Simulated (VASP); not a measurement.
# HfRu (P4mm) in VASP: notebook, part 2 of 2

VASP 6.6.1. Earlier steps stand in the parts before.

**4. Single point, PBEsol**

Input file INCAR:

```
SYSTEM = HfRu
PREC = Accurate ; ENCUT = 520
EDIFF = 1E-6 ; ISMEAR = 0
SIGMA = 0.15 ; LREAL = .False.
LASPH = .True. ; NELM = 80
ALGO = Fast ; ISIF = 2
LWAVE = .False. ; LCHARG = .False.
GGA = PS ; NBANDS = 19
```

Input file KPOINTS:

```
Automatic mesh
0
Gamma
  14 14 14
  0 0 0
```

Input file POSCAR:

```
HfRu
1.0
    3.2250000000      0.0000000000      0.0000000000
    0.0000000000      3.2250000000      0.0000000000
    0.0000000000      0.0000000000      3.2250000000
Hf Ru
1 1
Direct
    0.0000000000      0.0000000000      0.0000000000
    0.4418604651      0.5000000000      0.5000000000
```

Potentials or basis: VASP PAW PBE potentials, release 64 (Hf_pv, Ru_pv).

Command:

```sh
cat potpaw_PBE.64/Hf_pv/POTCAR potpaw_PBE.64/Ru_pv/POTCAR > POTCAR
mpirun -np 1 vasp_std > vasp.out
```

OUTCAR:

```text
SYSTEM = HfRu
   PREC = Accurate
   ENCUT = 520
   EDIFF = 1E-6
   ISMEAR = 0
   LREAL = .False.
   LASPH = .True.
   NELM = 80
   ISIF = 2
   GGA = PS

 ion  position               nearest neighbor table
   1  0.000  0.000  0.000-   2 2.69   2 2.69   2 2.69   2 2.69   2 2.91   2 2.91   2 2.91   2 2.91

   2  0.442  0.500  0.500-   1 2.69   1 2.69   1 2.69   1 2.69   1 2.91   1 2.91   1 2.91   1 2.91

  LATTYP: Found a simple cubic cell.
 ALAT       =     3.2250000000

  Lattice vectors:

 A1 = (   3.2250000000,   0.0000000000,   0.0000000000)
 A2 = (   0.0000000000,   3.2250000000,   0.0000000000)
 A3 = (   0.0000000000,   0.0000000000,   3.2250000000)

Analysis of symmetry for initial positions (statically):
=====================================================================
 Subroutine PRICEL returns:
 Original cell was already a primitive cell.

 Routine SETGRP: Setting up the symmetry group for a
 simple cubic supercell.

 Subroutine GETGRP returns: Found  8 space group operations
 (whereof  8 operations were pure point group operations)
 out of a pool of 48 trial point group operations.

The static configuration has the point symmetry C_4v.

Analysis of symmetry for dynamics (positions and initial velocities):
=====================================================================
 Subroutine PRICEL returns:
 Original cell was already a primitive cell.

 Routine SETGRP: Setting up the symmetry group for a
 simple cubic supercell.

 Subroutine GETGRP returns: Found  8 space group operations
 (whereof  8 operations were pure point group operations)
 out of a pool of 48 trial point group operations.

The dynamic configuration has the point symmetry C_4v.

 Subroutine INISYM returns: Found  8 space group operations
 (whereof  8 operations are pure point group operations),
 and found     1 'primitive' translations

----------------------------------------------------------------------------------------

                                     Primitive cell

  volume of cell :      33.5420

  direct lattice vectors                    reciprocal lattice vectors
     3.225000000  0.000000000  0.000000000     0.310077519  0.000000000  0.000000000
     0.000000000  3.225000000  0.000000000     0.000000000  0.310077519  0.000000000
     0.000000000  0.000000000  3.225000000     0.000000000  0.000000000  0.310077519

  length of vectors
     3.225000000  3.225000000  3.225000000     0.310077519  0.310077519  0.310077519

  position of ions in fractional coordinates (direct lattice)
     0.000000000  0.000000000  0.000000000
     0.441860465  0.500000000  0.500000000

  ion indices of the primitive-cell ions
   primitive index   ion index
                 1           1
                 2           2

----------------------------------------------------------------------------------------

 KPOINTS: Automatic mesh

Automatic generation of k-mesh.
 Grid dimensions read from file:
 generate k-points for:   14   14   14

 Generating k-lattice:

  Cartesian coordinates                     Fractional coordinates (reciprocal lattice)
     0.022148394  0.000000000  0.000000000     0.071428571  0.000000000  0.000000000
     0.000000000  0.022148394  0.000000000     0.000000000  0.071428571  0.000000000
     0.000000000  0.000000000  0.022148394     0.000000000  0.000000000  0.071428571

  Length of vectors
     0.022148394  0.022148394  0.022148394

  Shift w.r.t. Gamma in fractional coordinates (k-lattice)
     0.000000000  0.000000000  0.000000000

 Subroutine IBZKPT returns following result:
 ===========================================

 Found    288 irreducible k-points:

 Following reciprocal coordinates:
            Coordinates               Weight
  0.000000  0.000000  0.000000      1.000000
  0.071429  0.000000  0.000000      2.000000
  0.000000  0.071429  0.000000      4.000000
  0.142857  0.000000  0.000000      2.000000
  0.000000  0.142857  0.000000      4.000000
  0.214286  0.000000  0.000000      2.000000
[... 16 lines left out ...]
  0.071429  0.000000  0.214286      8.000000
  0.285714  0.071429  0.000000      8.000000
 [... further k-points ...]
   k-points           NKPTS =    288   k-points in BZ     NKDIM =    288   number of bands    NBANDS=     19
   number of dos      NEDOS =    301   number of ions     NIONS =      2
   total plane-waves  NPLWV =  13824
   dimension x,y,z NGX =    24 NGY =   24 NGZ =   24
   dimension x,y,z NGXF=    48 NGYF=   48 NGZF=   48
   ions per type =               1   1
   NGX,Y,Z   is equivalent  to a cutoff of  12.37, 12.37, 12.37 a.u.
   NGXF,Y,Z  is equivalent  to a cutoff of  24.74, 24.74, 24.74 a.u.
 SYSTEM =  HfRu
   PREC   = accura    normal or accurate (medium, high low for compatibility)
   ISTART =      0    job   : 0-new  1-cont  2-samecut
   ICHARG =      2    charge: 1-file 2-atom 10-const
   ISPIN  =      1    spin polarized calculation?
   LNONCOLLINEAR =      F non collinear calculations
   LSORBIT =      F    spin-orbit coupling
   LASPH  =      T    aspherical Exc in radial PAW
   ENCUT  =  520.0 eV  38.22 Ry    6.18 a.u.   6.00  6.00  6.00*2*pi/ulx,y,z
   NELM   =     80;   NELMIN=  2; NELMDL= -5     # of ELM steps
   EDIFF  = 0.1E-05   stopping-criterion for ELM
   LREAL  =      F    real-space projection
   EDIFFG = 0.1E-04   stopping-criterion for IOM
   NSW    =      0    number of steps for IOM
   IBRION =     -1    ionic relax: 0-MD 1-quasi-New 2-CG
   NFREE  =      0    steps in history (QN), initial steepest desc. (CG)
   ISIF   =      2    stress and relaxation
   ISYM   =      2    0-nonsym 1-usesym 2-fastsym
   POTIM  = 0.5000    time-step for ionic-motion
   TEBEG  =    0.0;   TEEND  =   0.0 temperature during run
   PSTRESS=    0.0 pullay stress
   NELECT =      24.0000    total number of electrons
   NUPDOWN=      -1.0000    fix difference up-down
   EMIN   =  10.00;   EMAX   =-10.00  energy-range for DOS
   EFERMI =   0.00;   METHOD = LEGACY
   ISMEAR =     0;   SIGMA  =   0.15  broadening in eV -4-tet -1-fermi 0-gaus
   EFERMI_NEDOS =   21; number of points for ismear=-14 and -15
   IALGO  =     68    algorithm
   IMIX   =      4    mixing-type and parameters
     AMIX     =   0.40;   BMIX     =  1.00
     AMIX_MAG =   1.60;   BMIX_MAG =  1.00
  volume/ion in A,a.u.               =      16.77       113.18
  Fermi-wavevector in a.u.,A,eV,Ry     =   1.464251  2.767033 29.171312  2.144031
  Thomas-Fermi vector in A             =   2.580249
   LORBIT       =      0    0 simple, 1 ext, 2 COOP (PROOUT), +10 PAW based schemes
   GGA     = PS    functional components
   LHFCALC =     F    Hartree Fock is set to
   AEXX    =    0.0000 exact exchange contribution
   IVDW    =     0    specifies the selected vdW correction
   LEPSILON=     F    determine dielectric tensor
   LRPA    =     F    only Hartree local field effects (RPA)
 non-spin polarized calculation
 RMM-DIIS sequential band-by-band and
 Gauss-broadening in eV      SIGMA  =   0.15
  energy-cutoff  :      520.00
  volume of cell :       33.54
 maximum number of plane-waves:       922
 NGX is ok and might be reduce to    24
   NGX = 11   NGY = 11   NGZ = 11

 number of electron      24.0000007 magnetization

 Free energy of the ion-electron system (eV)
  ---------------------------------------------------
  ext. energy  EPLUGINS =         0.00000000
  ---------------------------------------------------
  free energy    TOTEN  =       -22.13550465 eV

  energy without entropy =      -22.12973749  energy(sigma->0) =      -22.13262107

 E-fermi :   8.5372     XC(G=0): -12.8813

 val. band max:        8.5314021950   @ k =   0.0714   0.5000   0.3571
 cond. band min:       8.5381942699   @ k =   0.3571   0.5000   0.5000
 fundamental gap:      0.0067920749
 Fermi energy:         8.5372117547

 k-point     1 :       0.0000    0.0000    0.0000
  band No.  band energies     occupation
      1     -34.0938      2.00000
      2     -34.0938      2.00000
      3     -34.0835      2.00000
      4     -21.9327      2.00000
      5     -21.9148      2.00000
      6     -21.9148      2.00000
[... 11 lines left out ...]
     18      16.9864      0.00000
     19      16.9887      0.00000

 k-point     2 :       0.0714    0.0000    0.0000
  band No.  band energies     occupation
      1     -34.0932      2.00000
      2     -34.0932      2.00000
      3     -34.0876      2.00000
      4     -21.9537      2.00000
      5     -21.9143      2.00000
      6     -21.9143      2.00000
[... 476 lines left out ...]
 k-point    24 :       0.2857    0.0714    0.0000
  band No.  band energies     occupation
      1     -34.1343      2.00000
      2     -34.0908      2.00000
      3     -34.0857      2.00000
      4     -22.1842      2.00000
      5     -21.9269      2.00000
      6     -21.9074      2.00000
[... 11 lines left out ...]
     18      14.9069      0.00000
     19      21.1111      0.00000

 [... further k-points ...]
[... 5 lines left out ...]
  --------------------------------------------------------------------------------------
  -------------------------------------------------------------------------------------
  Total       -0.5483480     -0.3244234     -0.3244234      0.0000000     -0.0000000     -0.0000000
  in kB      -26.1925432    -15.4964990    -15.4964990      0.0000000     -0.0000000     -0.0000000
  external PRESSURE =     -19.0618471 kB  Pullay stress =       0.0000000 kB

 VOLUME and BASIS-vectors are now :
 -----------------------------------------------------------------------------
  energy-cutoff  :      520.00
  volume of cell :       33.54
      direct lattice vectors                 reciprocal lattice vectors
     3.225000000  0.000000000  0.000000000     0.310077519  0.000000000  0.000000000
     0.000000000  3.225000000  0.000000000     0.000000000  0.310077519  0.000000000
     0.000000000  0.000000000  3.225000000     0.000000000  0.000000000  0.310077519

 POSITION                                       TOTAL-FORCE (eV/Angst)
 -----------------------------------------------------------------------------------
      0.00000      0.00000      0.00000        -1.157251     -0.000000      0.000000
      1.42500      1.61250      1.61250         1.157251      0.000000     -0.000000
 -----------------------------------------------------------------------------------
    total drift:                               -0.000172     -0.000000      0.000001

  FREE ENERGIE OF THE ION-ELECTRON SYSTEM (eV)
  ---------------------------------------------------
  free  energy   TOTEN  =       -22.1355046462 eV

  energy  without entropy=      -22.1297374905  energy(sigma->0) =      -22.13262107
```

Wall time 2.5 min (1 thread of Intel Xeon 8259CL, shared host); peak memory 0.29 GiB.

Results:

* Free energy: -22.1355 eV
* Pressure: -1.9 GPa
* Largest force: 1.157 eV/Å
* Band gap on the k mesh: zero (bands 12 and 13 overlap by 1.26 eV)

Forces on the atoms (eV/Å):
```
Hf  -1.157  0.000  0.000
Ru   1.157  0.000  0.000
```

Stress tensor (GPa, compression positive):
```
-2.62  0.00  0.00
 0.00 -1.55  0.00
 0.00  0.00 -1.55
```

Caveat: the cell differs from its parent crystal (all Ru atoms moved +0.188 Å, as atom 2 towards its neighbour atom 2 (Ru) at 3.225 Å); the PAW data sets were made with another functional, which shifts forces and pressure a little; spin-orbit coupling is left out, which moves the levels of the heavy elements.

**5. The runs side by side**

```tsv
cell	gap on the mesh (eV)	pressure (GPa)	largest force (eV/Å)
as given, atomic positions A	none	-2.7	0.93
as given, atomic positions B	none	0.2	1.56
as given, atomic positions C	none	-1.9	1.16
```

Alike in all rows: task single point; level PBEsol; potentials or basis VASP PAW PBE potentials, release 64 (Hf_pv, Ru_pv); no spin polarisation; k mesh 14 × 14 × 14; cutoff (eV) 520; smearing gaussian 0.15 eV.

Caveats: the PAW data sets were made with another functional, which shifts forces and pressure a little; spin-orbit coupling is left out, which moves the levels of the heavy elements.

Total energies depend on the potentials used, so only differences within one code and one set of settings carry meaning.
